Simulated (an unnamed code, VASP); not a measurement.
# Cross-check of BeTe between VASP and the unnamed code

Aim: how closely do two programs agree when they are given the same cell, functional and k mesh? The cell is taken from a series of VASP runs on this material, whose earlier steps may have relaxed, scaled or displaced it; both programs get it as it stands.

Calculated with the unnamed code; plane waves, with VASP 6.6.1 beside it; band structure at HSE06.

**1. The starting structure**

It takes space group F-43m (No. 216, cubic). The conventional cell has a = 5.540 Å, b = 5.540 Å, c = 5.540 Å, α = 90.00°, β = 90.00°, γ = 90.00°. Nearest to Te lie 4 Be at 2.40 Å. Nearest to Be lie 4 Te at 2.40 Å. Farther neighbours and most contacts between anions are not listed.

Structure file:

```cif
data_structure
_symmetry_space_group_name_H-M 'P 1'
_symmetry_Int_Tables_number 1
_cell_length_a 3.9174
_cell_length_b 3.9174
_cell_length_c 3.9174
_cell_angle_alpha 60.000
_cell_angle_beta 60.000
_cell_angle_gamma 60.000
_cell_volume 42.51
loop_
_atom_site_label
_atom_site_type_symbol
_atom_site_fract_x
_atom_site_fract_y
_atom_site_fract_z
_atom_site_occupancy
Te1 Te 0.75000 0.75000 0.75000 1
Be2 Be 0.00000 0.00000 0.00000 1
```

**2. The unnamed code: band structure, HSE06**

The unnamed code runs on its default PAW (the set named soft_2) files.

The same path points are solved in both programs, so levels can be compared one by one.

input.yaml

```yaml
crystal:
  lattice:
    - [0.0, 2.77, 2.77]
    - [2.77, 0.0, 2.77]
    - [2.77, 2.77, 0.0]
  atoms:
    - { symbol: Te, position: [0.75, 0.75, 0.75] }
    - { symbol: Be, position: [0.0, 0.0, 0.0] }
hamiltonian:
  xc: { exchange: pbe, correlation: pbe, exx: { coeff: 0.25, omega: 0.2 } }
  pseudopotentials: { kind: paw }
kpoints:
  mp_grid: { grid: [5, 5, 5] }
  band_path:
    path:
      - [0.0, 0.0, 0.0]
      - [0.5, 0.0, 0.5]
      - [0.5, 0.22222, 0.72222]
      - [0.40278, 0.34722, 0.75]
      - [0.125, 0.125, 0.25]
      - [0.27778, 0.27778, 0.27778]
      - [0.55556, 0.38889, 0.55556]
      - [0.58333, 0.25, 0.66667]
      - [0.5, 0.30556, 0.69444]
      - [0.48611, 0.48611, 0.52778]
      - [0.625, 0.25, 0.625]
      - [0.5, 0.0, 0.5]
    npoints: 1
scf:
  occupations: { method: gaussian, width: 0.03 }
  n_extra_bands: 7
output:
  forces: true
  stress: true
  eigenvalues: true
```

The run is started by

```sh
> dft run input.yaml --threads 4 --pin off --max-ram 9216MiB --backend cpu --events-out ev --progress --plain --runs-dir out
```

Numbers of over 12 decimals in the logs are rounded to 6 here.

What it wrote:

```text
Warning: output.stress: scf.convergence.dr2_threshold = 1e-7 eV (the SCF's general default) is looser than the 2e-10 eV advised for a printed stress (1e-10 eV for each atom of the cell: 2). What an SCF threshold leaves in a stress goes as its square root, and in the free energy as the threshold itself, and one threshold admits the most on a small cell: [figures from the program's tests cut] Set scf.convergence.dr2_threshold to 2e-10 eV or tighter. The threshold is an SCF's pass mark: one that does not reach it within its budget of iterations ends unconverged, or closes short of it on a stop that the run arms, and scf.convergence.dr2_threshold's page says what that costs each kind of run
Warning: output.stress: scf.exx.energy_threshold = 1e-6 eV is looser than the 2e-8 eV advised for a stress under a hybrid functional (1e-8 eV for each atom of the cell: 2). Every SCF of the exchange loop can meet its threshold on dr2 while the loop round them stops early: no threshold on dr2 bounds what that leaves in the stress. Set scf.exx.energy_threshold to 2e-8 eV or tighter. The threshold is the loop's pass mark: a loop that does not reach it within its budget of cycles ends unconverged, and scf.exx.energy_threshold's page has the law
scf.n_extra_bands = 7 over 9 filled bands (N_el = 18.0): the run solves 16 bands
Engine: dft, aarch64-unknown-linux-gnu
Pseudopotentials: kind: paw
Pseudopotential: Te, paw, valence charge 16, recommended cutoff 420 eV (normal), Te.paw
Pseudopotential: Be, paw, valence charge 2, recommended cutoff 420 eV (normal), Be.paw
Functional definition: unnamed
  parameter a_1 = 0.25
  parameter omega_1 = 0.2/angstrom
  exchange = pbe_x + (-a_1)*pbe_x_sr(omega_1) + a_1*exact_x_sr(omega_1)
  correlation = pbe_c
Crystal: 2 atoms, lattice volume = 42.508 Å³
Basis set: ecut = 420 eV, 869 PW (Γ), exchange–correlation on 54×54×54 points (8 copies of the dense FFT grid, shifted against one another)
Bands: 16, of which v1, the nominal top of the filled ones, is band 9 counted from 1 (8 counted from 0)
Symmetry: 24 space group operations
Space group: F-43m (ITA 216), of the structure as read, at distance tolerance 3.5e-5 Å
k-points: 10 of 125 (time reversal used)
Non-local potential: Te, projectors of the file, l = 0: 2, l = 1: 2, l = 2: 2, l = 3: 2
Non-local potential: Be, projectors of the file, l = 0: 2, l = 1: 2, l = 2: 1
PAW form: soft (Blöchl's): semilocal exchange-correlation on the pseudo side does not see the compensation charge
PAW frozen core: Te, regenerated for the run's functional, and the local potential with it (the file was generated under x = pbe(κ = 0.804, μ = 0.219515), c = pbe(β = 0.066725))
PAW frozen core: Be, regenerated for the run's functional, and the local potential with it (the file was generated under x = pbe(κ = 0.804, μ = 0.219515), c = pbe(β = 0.066725))
PAW one-centre angular grid: Te, 590 points (default); XC on 64 Gauss nodes
PAW one-centre angular grid: Be, 110 points (default); XC on 64 Gauss nodes
Initial density: superposition of atomic densities (neutral atoms: chi_scale 0, normalization atom), corrected by the library's trained network
Initial wavefunctions: pseudopotential atomic-orbital guess
Functional: x = pbe(κ = 0.804, μ = 0.219515), c = pbe(β = 0.066725), warm-up for x = pbe(κ = 0.804, μ = 0.219515) + 0.25 (exact − pbe) at short range (hse, ω = 0.2 Å⁻¹), c = pbe(β = 0.066725)
SCF iter   1: F=—  HF=-7073.384374 eV  |F-HF|=—  |Δ(HF+E_count)|=         —  Δρ=4.69e-4  dr2=5.88e-5  ethr=1.77e-3  ⟨swp⟩=2.0  Hψ=1173  notcnv=0
preconditioner: auto → none  [insulator: Δε(μ)=1.983 eV  Ē_g=12.898 eV  σ=0.030 eV  W_gap=1.00  n_scr=14 (ndim 8)  ℏωp=16.1 eV  f_vac=0.007  D(μ)=0.00/eV (n_scr^D=0)]
SCF iter   2: F=-7073.384495 eV  HF=-7073.384464 eV  |F-HF|=3.10e-5  |Δ(HF+E_count)|=   8.97e-5  Δρ=2.27e-4  dr2=8.85e-6  ethr=3.27e-7  ⟨swp⟩=3.9  Hψ=352  notcnv=0  defer=1
SCF 1 stopped early in 2 iterations: F = -7073.384495 eV  dr2 = 8.85e-6
  greatest PAW one-centre occupation: 0.998 electrons in one spin orbital (limit 2), on the Te atom at site 0 (counted from 0), in its partial waves of l = 2
Initial density: handed on by an earlier stage of this run
Initial wavefunctions: those handed on with the density
Functional: x = pbe(κ = 0.804, μ = 0.219515) + 0.25 (exact − pbe) at short range (hse, ω = 0.2 Å⁻¹), c = pbe(β = 0.066725)
Exchange kernel: α = 0.2500, screened, ω = 0.2000 Å⁻¹, Wigner–Seitz truncation, v(0) = 1125.2868 eV·Å³, q-mesh 5×5×5, nearest image of the exchange supercell L = 19.59 Å, pair-density grid 15×15×15, without the augmentation charges, whose exchange is taken in its separable form by FFT convolution over the k-point mesh (sized by the pseudopotential files, 24×24×24 at the most), smooth part of the exact exchange by density-matrix convolution
Frozen-core exchange: fock
SCF iter   1: F=—  HF=-7078.148936 eV  |F-HF|=—  |Δ(HF+E_count)|=         —  Δρ=3.23e-3  dr2=4.57e-3  ethr=4.92e-7  ⟨swp⟩=8.0  Hψ=820  notcnv=0
preconditioner: auto → none  [insulator: Δε(μ)=2.664 eV  Ē_g=14.430 eV  σ=0.030 eV  W_gap=1.00  n_scr=14 (ndim 8)  ℏωp=16.1 eV  f_vac=0.007  D(μ)=0.00/eV (n_scr^D=0)]
SCF iter   2: F=—  HF=-7078.147345 eV  |F-HF|=—  |Δ(HF+E_count)|=   1.59e-3  Δρ=1.35e-3  dr2=4.83e-4  ethr=4.92e-7  ⟨swp⟩=4.0  Hψ=454  notcnv=0
SCF iter   3: F=—  HF=-7078.149126 eV  |F-HF|=—  |Δ(HF+E_count)|=   1.78e-3  Δρ=7.45e-4  dr2=1.19e-4  ethr=4.92e-7  ⟨swp⟩=4.0  Hψ=400  notcnv=0
SCF iter   4: F=—  HF=-7078.149101 eV  |F-HF|=—  |Δ(HF+E_count)|=   2.57e-5  Δρ=2.34e-4  dr2=1.35e-5  ethr=4.92e-7  ⟨swp⟩=2.0  Hψ=252  notcnv=0
iter 5 solved again at ethr=3.88e-10 eV; its pass at ethr=5.54e-8 eV (dr2=6.98e-8 eV) is discarded
SCF iter   5: F=-7078.149100 eV  HF=-7078.149100 eV  |F-HF|=2.30e-7  |Δ(HF+E_count)|=   3.16e-7  Δρ=1.70e-5  dr2=1.41e-6  ethr=3.88e-10  ⟨swp⟩=4.5  Hψ=784  notcnv=0  defer=1
SCF 2 stopped early in 5 iterations: F = -7078.149100 eV  dr2 = 1.41e-6
hybrid outer 1: dexx = +2.202e-3 eV, tail = 4.70e-5 eV
Exchange kernel: α = 0.2500, screened, ω = 0.2000 Å⁻¹, Wigner–Seitz truncation, v(0) = 1125.2868 eV·Å³, q-mesh 5×5×5, nearest image of the exchange supercell L = 19.59 Å, pair-density grid 15×15×15, without the augmentation charges, whose exchange is taken in its separable form by FFT convolution over the k-point mesh (sized by the pseudopotential files, 24×24×24 at the most), smooth part of the exact exchange by density-matrix convolution
Frozen-core exchange: fock
SCF iter   1: F=—  HF=-7078.149244 eV  |F-HF|=—  |Δ(HF+E_count)|=         —  Δρ=4.39e-5  dr2=1.32e-6  ethr=1.31e-6  ⟨swp⟩=3.3  Hψ=334  notcnv=0
preconditioner: auto → none  [insulator: Δε(μ)=2.680 eV  Ē_g=14.424 eV  σ=0.030 eV  W_gap=1.00  n_scr=14 (ndim 8)  ℏωp=16.1 eV  f_vac=0.009  D(μ)=0.00/eV (n_scr^D=0)]
SCF iter   2: F=—  HF=-7078.149243 eV  |F-HF|=—  |Δ(HF+E_count)|=   1.23e-7  Δρ=1.97e-5  dr2=1.38e-7  ethr=5.93e-9  ⟨swp⟩=3.6  Hψ=347  notcnv=0
SCF iter   3: F=—  HF=-7078.149244 eV  |F-HF|=—  |Δ(HF+E_count)|=   2.95e-7  Δρ=8.11e-6  dr2=2.98e-8  ethr=5.20e-10  ⟨swp⟩=3.4  Hψ=316  notcnv=0  defer=1
SCF iter   4: F=-7078.149244 eV  HF=-7078.149244 eV  |F-HF|=1.79e-10  |Δ(HF+E_count)|=   1.02e-8  Δρ=1.39e-6  dr2=8.07e-10  ethr=1.49e-10  ⟨swp⟩=3.2  Hψ=302  notcnv=0  defer=1
SCF 3 converged in 4 iterations: F = -7078.149244 eV  dr2 = 8.07e-10
  Residual-converged pass: ⟨swp⟩=3.0  Hψ=333  notcnv=0  max |occ|·‖R‖ = 2.4e-6 eV (tolerance 2.4e-6 eV)  dr2=7.61e-10  dr2_onsite=3.02e-11  max |Δocc| = 0.0e0
hybrid outer 2: dexx = +4.012e-7 eV, tail = 9.76e-9 eV, Δε = 2.66e-3 eV (about 8.57e-5 eV left of the loop's levels)
NSCF: frozen V_eff on 12 k-points
hybrid SCF converged: 2 outer / 9 inner (+2 warm-up), last move |dexx| = 4.01e-7 eV, tail = 9.76e-9 eV
Stability not checked: this state was not tested for a lower state beside it, because the functional holds exact exchange (a hybrid, or Hartree-Fock), whose exchange loop this test does not read (fock_operator; see scf.lower_state_search)
Free energy (F): -7078.149244 eV
Frozen-core exchange: fock
Harris-Foulkes:  -7078.149244 eV  (|F-HF|=1.79e-10)
Internal energy: -7078.149244 eV  (E = F + TS)
E sigma→0 (E₀):  -7078.149244 eV
Fermi energy:    8.977554 eV
--- Per-component energies (eV) ---
  E_band       = -293.407708
  E_kinetic    = 201.003035
  E_local      = -1325.984023  (includes V_loc(G=0)·N_el)
  E_nonlocal   = -306.478237
  E_hartree    = 841.183587
  E_xc         = -116.364843
  E_vxc        = -100.905336  (∫ρ·V_xc dr)
  E_exx        = -48.364272  (= α·E_x^exact, valence–valence)
  E_paw        = -4707.039510  (= ΣΔE_a)
  E_vpaw       = -346.682279  (= ΣTr[D̂ρ^β])
  E_aug_tail   = -0.000216  (compensation charges beyond the density's cutoff)
  E_ewald      = -1615.915793
  E_core_change = -0.188974  (= ΣΔE_core)
  E_smearing   = -0.000000  (= −TS)
  E_closure    = 0.000002  (closes the sum)
  Σ components = -7078.149244   (vs F -7078.149244, Δ=0.00e0)
--- Forces (eV/Å), atoms counted from 1 ---
  atom   1  Te    -0.00000000     0.00000000    -0.00000000
  atom   2  Be    -0.00000000     0.00000000     0.00000000
  max |Σ_I F_I| component: 3.46e-16 eV/Å
--- Stress (GPa, compression-positive) ---
        3.369677       0.000000      -0.000000
       -0.000000       3.369677       0.000000
       -0.000000       0.000000       3.369677
  P = ⅓ Tr σ = 3.3697 GPa (33.697 kbar)
--- Band table (eV; the first three rows and the last of 10) ---
  k-point 0: bands = [... 5 lower, -6.2223, 7.6377, 7.6377, 7.6377, 12.0829, 12.0829, 12.0829, 12.8410, ... 3 higher]
  k-point 1: bands = [... 5 lower, -5.7791, 4.7719, 7.0643, 7.0643, 12.0311, 12.8691, 12.8691, 15.3424, ... 3 higher]
  k-point 2: bands = [... 5 lower, -4.7887, 1.6918, 6.4144, 6.4144, 11.7496, 13.1539, 13.1539, 16.5247, ... 3 higher]
  k-point 9: bands = [... 5 lower, -4.1032, 2.2668, 3.5522, 4.6279, 12.9584, 13.4834, 14.2602, 17.2816, ... 3 higher]
```

Elapsed: 29 s, on 4 threads of Arm Neoverse V1, shared host; peak memory 0.83 GiB; 1.8 min of CPU time.

(Part 1 of 2 ends here.)

[Lines on the potential files, build, host, timing and source positions are cut from VASP's logs without a mark.]

[Logs are printed without paths, hosts, clocks, repeated set-up lines and the standing remarks that a program may print on its own settings, such as how far it seeks lower states.]

[Hosts, paths, dates, database ids (printed as entryN), source tags and the programs' standing remarks are cut or masked in the printed files.]
